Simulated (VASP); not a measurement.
# LiRh (P-6m2) in VASP: single point with PBEsol

Aim: the single point of LiRh with PBEsol.

Program: VASP 6.6.1. These are calculated values, not measurements. Logs are shortened: lines on timing, memory, paths and dates and some standing lists are left out, and cuts for length are marked.

## Step 1: The cell of the first run

It takes space group P-6m2 (No. 187, hexagonal). Conventional cell: a = 2.547 Å, b = 2.547 Å, c = 3.988 Å, α = 90.00°, β = 90.00°, γ = 120.00°. Li (site symmetry -6m2) has 6 Rh at 2.48 Å and 6 Li at 2.55 Å within 3.3 Å. Rh (site symmetry -6m2) has 6 Li at 2.48 Å and 6 Rh at 2.55 Å within 3.3 Å.

## Step 2: Single point, PBEsol, collinear spin, ferromagnetic start

The input, INCAR:

```
ALGO = Normal
EDIFF = 1E-6
ENCUT = 750
GGA = PS
GGA_COMPAT = False
ISIF = 2
ISMEAR = -1
ISPIN = 2
LASPH = True
LCHARG = False
LMAXMIX = 4
LORBIT = 11
LREAL = False
LWAVE = False
MAGMOM = 0 1
NBANDS = 21
NELM = 200
PREC = Accurate
SIGMA = 0.05
```

The input, KPOINTS:

```
k-points
0
Gamma
  16 16 8
```

The input, POSCAR:

```
LiRh
1.0
    2.5470633498      0.0000000000      0.0000000000
   -1.2735316749      2.2058215660      0.0000000000
    0.0000000000      0.0000000000      3.9877879997
Li Rh
1 1
Direct
    0.0000000000      0.0000000000      0.5000000000
    0.6666666667      0.3333333333      0.0000000000
```

Potentials or basis: VASP PAW PBE potentials, release 64 (Li_sv, Rh_sv_GW).

The run is started by

```bash
cat potpaw_PBE.64/Li_sv/POTCAR potpaw_PBE.64/Rh_sv_GW/POTCAR > POTCAR
mpirun -np 1 vasp_std > vasp.out
```

OUTCAR:

```text
EDIFF = 1E-6
   ENCUT = 750
   GGA = PS
   ISIF = 2
   ISMEAR = -1
   ISPIN = 2
   LASPH = True
   LORBIT = 11
   LREAL = False
   NELM = 200
   PREC = Accurate

 ion  position               nearest neighbor table
   1  0.000  0.000  0.500-   2 2.48   2 2.48   2 2.48   2 2.48   2 2.48   2 2.48
   2  0.667  0.333  0.000-   1 2.48   1 2.48   1 2.48   1 2.48   1 2.48   1 2.48

  LATTYP: Found a hexagonal cell.
 ALAT       =     2.5470633498
 C/A-ratio  =     1.5656414671

  Lattice vectors:

 A1 = (   2.5470633498,   0.0000000000,   0.0000000000)
 A2 = (  -1.2735316749,   2.2058215660,   0.0000000000)
 A3 = (   0.0000000000,   0.0000000000,   3.9877879997)

Analysis of symmetry for initial positions (statically):
=====================================================================
 Subroutine PRICEL returns:
 Original cell was already a primitive cell.

 Routine SETGRP: Setting up the symmetry group for a
 hexagonal supercell.

 Subroutine GETGRP returns: Found 12 space group operations
 (whereof 12 operations were pure point group operations)
 out of a pool of 24 trial point group operations.

The static configuration has the point symmetry D_3h.

Analysis of symmetry for dynamics (positions and initial velocities):
=====================================================================
 Subroutine PRICEL returns:
 Original cell was already a primitive cell.

 Routine SETGRP: Setting up the symmetry group for a
 hexagonal supercell.

 Subroutine GETGRP returns: Found 12 space group operations
 (whereof 12 operations were pure point group operations)
 out of a pool of 24 trial point group operations.

The dynamic configuration has the point symmetry D_3h.

Analysis of structural, dynamic, and magnetic symmetry:
=====================================================================
 Subroutine PRICEL returns:
 Original cell was already a primitive cell.

 Routine SETGRP: Setting up the symmetry group for a
 hexagonal supercell.

 Subroutine GETGRP returns: Found 12 space group operations
 (whereof 12 operations were pure point group operations)
 out of a pool of 24 trial point group operations.

The overall configuration has the point symmetry D_3h.

 Subroutine INISYM returns: Found 12 space group operations
 (whereof 12 operations are pure point group operations),
 and found     1 'primitive' translations

----------------------------------------------------------------------------------------

[... 111 lines left out ...]
     AMIX     =   0.40;   BMIX     =  1.00
     AMIX_MAG =   1.60;   BMIX_MAG =  1.00
  volume/ion in A,a.u.               =      11.20        75.60
  Fermi-wavevector in a.u.,A,eV,Ry     =   1.576295  2.978765 33.806466  2.484705
  Thomas-Fermi vector in A             =   2.677149
   LORBIT       =     11    0 simple, 1 ext, 2 COOP (PROOUT), +10 PAW based schemes
   GGA     = PS    functional components
   LHFCALC =     F    Hartree Fock is set to
   AEXX    =    0.0000 exact exchange contribution
   IVDW    =     0    specifies the selected vdW correction
   LEPSILON=     F    determine dielectric tensor
   LRPA    =     F    only Hartree local field effects (RPA)
 spin polarized calculation
  energy-cutoff  :      750.00
  volume of cell :       22.40
 maximum number of plane-waves:      1085
 NGX is ok and might be reduce to    24
   NGX = 11   NGY = 11   NGZ = 17

 number of electron      19.9999997 magnetization      -0.0024349

 number of electron      19.9999997 magnetization       0.0002670

 Free energy of the ion-electron system (eV)
  ---------------------------------------------------
  ext. energy  EPLUGINS =         0.00000000
  ---------------------------------------------------
  free energy    TOTEN  =        -9.30419490 eV

  energy without entropy =       -9.29068841  energy(sigma->0) =       -9.29744165

 E-fermi :   7.7046     XC(G=0): -12.3231

 val. band max:        7.6930179955   @ k =   0.1250   0.0625   0.5000
 cond. band min:       7.7101307810   @ k =   0.1250   0.0625   0.3750
 fundamental gap:      0.0171127856
 Fermi energy:         7.7045534266

 spin component 1

 k-point     1 :       0.0000    0.0000    0.0000
  band No.  band energies     occupation
      1     -70.5155      1.00000
      2     -38.1639      1.00000
      3     -38.0436      1.00000
      4     -38.0436      1.00000
      5     -36.5585      1.00000
      6       1.1142      1.00000
[... 565 lines left out ...]
     20      33.8124      0.00000
     21      36.2001      0.00000

 [... further k-points ...]

 spin component 2

 k-point     1 :       0.0000    0.0000    0.0000
  band No.  band energies     occupation
      1     -70.5153      1.00000
      2     -38.1636      1.00000
      3     -38.0434      1.00000
      4     -38.0434      1.00000
      5     -36.5585      1.00000
      6       1.1143      1.00000
[... 565 lines left out ...]
     20      33.8123      0.00000
     21      36.2002      0.00000

 [... further k-points ...]
[... 5 lines left out ...]
  --------------------------------------------------------------------------------------
  -------------------------------------------------------------------------------------
  Total        3.0178040      3.0178040      3.0528355      0.0000000      0.0000000      0.0000000
  in kB      215.8039670    215.8039670    218.3090803      0.0000000      0.0000000      0.0000000
  external PRESSURE =     216.6390048 kB  Pullay stress =       0.0000000 kB

 VOLUME and BASIS-vectors are now :
 -----------------------------------------------------------------------------
  energy-cutoff  :      750.00
  volume of cell :       22.40
      direct lattice vectors                 reciprocal lattice vectors
     2.547063350  0.000000000  0.000000000     0.392609002  0.226672913  0.000000000
    -1.273531675  2.205821566  0.000000000     0.000000000  0.453345826  0.000000000
     0.000000000  0.000000000  3.987788000     0.000000000  0.000000000  0.250765587

 POSITION                                       TOTAL-FORCE (eV/Angst)
 -----------------------------------------------------------------------------------
      0.00000      0.00000      1.99389        -0.000000      0.000000      0.000000
      1.27353      0.73527      0.00000         0.000000      0.000000      0.000000
 -----------------------------------------------------------------------------------
    total drift:                               -0.000000      0.000000      0.000000

  FREE ENERGIE OF THE ION-ELECTRON SYSTEM (eV)
  ---------------------------------------------------
  free  energy   TOTEN  =        -9.3041948965 eV

  energy  without entropy=       -9.2906884075  energy(sigma->0) =       -9.29744165

 total charge

# of ion       s       p       d       f       tot
--------------------------------------------------
    1        2.057   0.127   0.000   0.000   2.184
    2        2.258   6.220   6.607   0.022  15.106
--------------------------------------------------
tot          4.314   6.347   6.607   0.022  17.290

 magnetization (x)

# of ion       s       p       d       f       tot
--------------------------------------------------
    1       -0.000  -0.000   0.000   0.000  -0.000
    2        0.000   0.000   0.000   0.000   0.000
--------------------------------------------------
tot          0.000  -0.000   0.000   0.000   0.000
```

OSZICAR:

```text
N       E                     dE             d eps       ncg     rms          rms(c)
DAV:   1     0.352391621758E+03    0.35239E+03   -0.13639E+04 12664   0.143E+03
DAV:   2     0.133800363334E+02   -0.33901E+03   -0.31399E+03 12600   0.560E+02
DAV:   3    -0.954498717324E+01   -0.22925E+02   -0.22227E+02 19805   0.143E+02
DAV:   4    -0.121227924277E+02   -0.25778E+01   -0.25337E+01 20795   0.366E+01
DAV:   5    -0.121876500599E+02   -0.64858E-01   -0.64800E-01 16688   0.584E+00    0.638E+01
DAV:   6    -0.980622414672E+01    0.23814E+01   -0.16724E+01 19657   0.490E+01    0.119E+01
DAV:   7    -0.935415156690E+01    0.45207E+00   -0.31748E+00 20313   0.247E+01    0.181E+01
DAV:   8    -0.931231129269E+01    0.41840E-01   -0.10337E-01 19580   0.313E+00    0.127E+00
DAV:   9    -0.930400297314E+01    0.83083E-02   -0.30418E-02 20406   0.243E+00    0.585E-01
DAV:  10    -0.930414493822E+01   -0.14197E-03   -0.94237E-04 18342   0.302E-01    0.150E-01
DAV:  11    -0.930418076170E+01   -0.35823E-04   -0.17331E-04 19073   0.117E-01    0.774E-02
DAV:  12    -0.930419102774E+01   -0.10266E-04   -0.21573E-05 17489   0.574E-02    0.399E-02
DAV:  13    -0.930419452127E+01   -0.34935E-05   -0.43664E-06 15555   0.175E-02    0.859E-03
DAV:  14    -0.930419489651E+01   -0.37524E-06   -0.46984E-07 14524   0.826E-03
   1 F= -.93041949E+01 E0= -.92974417E+01  d E =-.135065E-01  mag=     0.0003
```

stdout:

```text
POSCAR found type information on POSCAR LiRh
 POSCAR found :  2 types and       2 ions
 scaLAPACK will be used
 -----------------------------------------------------------------------------
|                                                                             |
|                                                                             |
|     You enforced a specific xc type in the INCAR file but a different       |
|     I HOPE YOU KNOW WHAT YOU ARE DOING!                                     |
|                                                                             |
 -----------------------------------------------------------------------------

 LDA part: xc-table for (Slater+PW92), standard interpolation
 POSCAR, INCAR and KPOINTS ok, starting setup
 FFT: planning ... GRIDC
 FFT: planning ... GRID_SOFT
 FFT: planning ... GRID
 WAVECAR not read
 entering main loop
```

Wall time 87 s (1 thread of Intel Xeon 6975P-C (Granite Rapids), shared host); peak memory 0.34 GiB.

What came out:

| Property | Result |
| --- | --- |
| Free energy | -9.3042 eV |
| Pressure | 21.7 GPa |
| Band gap on the k mesh | zero (filled and empty bands overlap) |
| Net moment | 0.00 μB per cell |
| Valence electrons inside the program's atomic spheres | Li 2.18; Rh 15.11 |

Stress tensor (GPa, compression positive):
```
21.58  0.00  0.00
 0.00 21.58  0.00
 0.00  0.00 21.83
```

Levels at points of the mesh, in eV from the Fermi level:
Spin up:
| k point | band 6 | band 7 | band 8 | band 9 | band 10 | band 11 | band 12 | band 13 | band 14 | band 15 |
| --- | --- | --- | --- | --- | --- | --- | --- | --- | --- | --- |
| (0.00, 0.00, 0.00) | -6.59 | -4.17 | -2.55 | -2.55 | 0.34 | 0.34 | 1.13 | 9.69 | 17.55 | 19.56 |
| (0.50, 0.00, 0.00) | -5.80 | -4.30 | -2.51 | -0.52 | 1.63 | 1.86 | 5.81 | 9.04 | 11.59 | 13.09 |
| (0.00, 0.00, 0.50) | -6.41 | -2.62 | -2.54 | -2.54 | -1.93 | 0.28 | 0.28 | 13.78 | 16.90 | 18.62 |
| (0.50, 0.00, 0.50) | -5.78 | -4.52 | -0.73 | -0.68 | 1.86 | 1.87 | 2.58 | 9.74 | 9.95 | 15.87 |
Spin down:
| k point | band 8 | band 9 | band 10 | band 11 | band 12 | band 13 |
| --- | --- | --- | --- | --- | --- | --- |
| (0.00, 0.00, 0.00) | -2.55 | -2.55 | 0.34 | 0.34 | 1.13 | 9.69 |
| (0.50, 0.00, 0.00) | -2.51 | -0.52 | 1.63 | 1.86 | 5.81 | 9.04 |
| (0.00, 0.00, 0.50) | -2.54 | -2.54 | -1.93 | 0.28 | 0.28 | 13.78 |
| (0.50, 0.00, 0.50) | -0.73 | -0.68 | 1.86 | 1.87 | 2.58 | 9.74 |

Caveat: the cell stands under pressure; the PAW data sets were made with another functional, which shifts forces and pressure a little.
